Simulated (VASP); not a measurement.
## TiAu: single point with r2SCAN

The system is TiAu.

```
Au Ti
1.0
     3.25400    0.00000    0.00000
     0.00000    3.25400    0.00000
     0.00000    0.00000    3.25400
Au Ti
1 1
Cartesian
  0.0138 -0.0448 0.0241
  1.6522 1.6364 1.6327
```

| Item | Value |
| --- | --- |
| Program | VASP 6.6.1 |
| Task | single point |
| Functional | r2SCAN |
| Potentials or basis | VASP PAW PBE potentials, release 64 (Au, Ti_sv) |
| Cutoff | 520 eV |
| k mesh | 6 × 6 × 6 |
| Occupations | gaussian, width 0.05 eV |
| Spin | no spin polarisation |
| Dipole correction | no |
| Further INCAR settings | ALGO = Normal; EDIFF = 1e-06; NBANDS = 18 |

```yaml
Pressure: -1.2 GPa
Largest_force: 0.179 eV/Å
Band_gap_on_the_k_mesh: none (metal or under the smearing width)
```

Forces on the atoms (eV/Å):
```
Au   0.035  0.167 -0.055
Ti  -0.035 -0.167  0.055
```

Stress tensor (GPa, compression positive):
```
-1.13  0.02 -0.01
 0.02 -1.22 -0.03
-0.01 -0.03 -1.14
```

Levels at points of the mesh, in eV from the Fermi level:
| k point | band 10 | band 11 | band 12 | band 13 | band 14 | band 15 |
| --- | --- | --- | --- | --- | --- | --- |
| (0.00, 0.00, 0.00) | -4.63 | 0.28 | 0.30 | 1.98 | 1.98 | 1.99 |
| (0.50, 0.00, 0.00) | -4.07 | -2.63 | -0.77 | 0.25 | 0.26 | 1.47 |
| (0.00, 0.50, 0.00) | -4.08 | -2.63 | -0.77 | 0.25 | 0.25 | 1.47 |
| (0.00, 0.00, 0.50) | -4.08 | -2.63 | -0.77 | 0.25 | 0.26 | 1.47 |
| (0.50, 0.50, 0.00) | -2.23 | -0.48 | -0.48 | 0.76 | 1.96 | 1.96 |
| (0.00, 0.50, 0.50) | -2.23 | -0.48 | -0.48 | 0.76 | 1.96 | 1.96 |
| (0.50, 0.00, 0.50) | -2.24 | -0.48 | -0.48 | 0.74 | 1.95 | 1.95 |
| (0.50, 0.50, 0.50) | -2.03 | -2.03 | -2.03 | 2.27 | 2.27 | 2.40 |

It took 50 s on 1 thread of Intel(R) Xeon(R) 6975P-C (Granite Rapids) (shared host), peak memory 0.2 GiB.

Caveat: the PAW data sets were made with another functional, which shifts forces and pressure a little. The run has no spin-orbit coupling, so splittings on Au are missing.
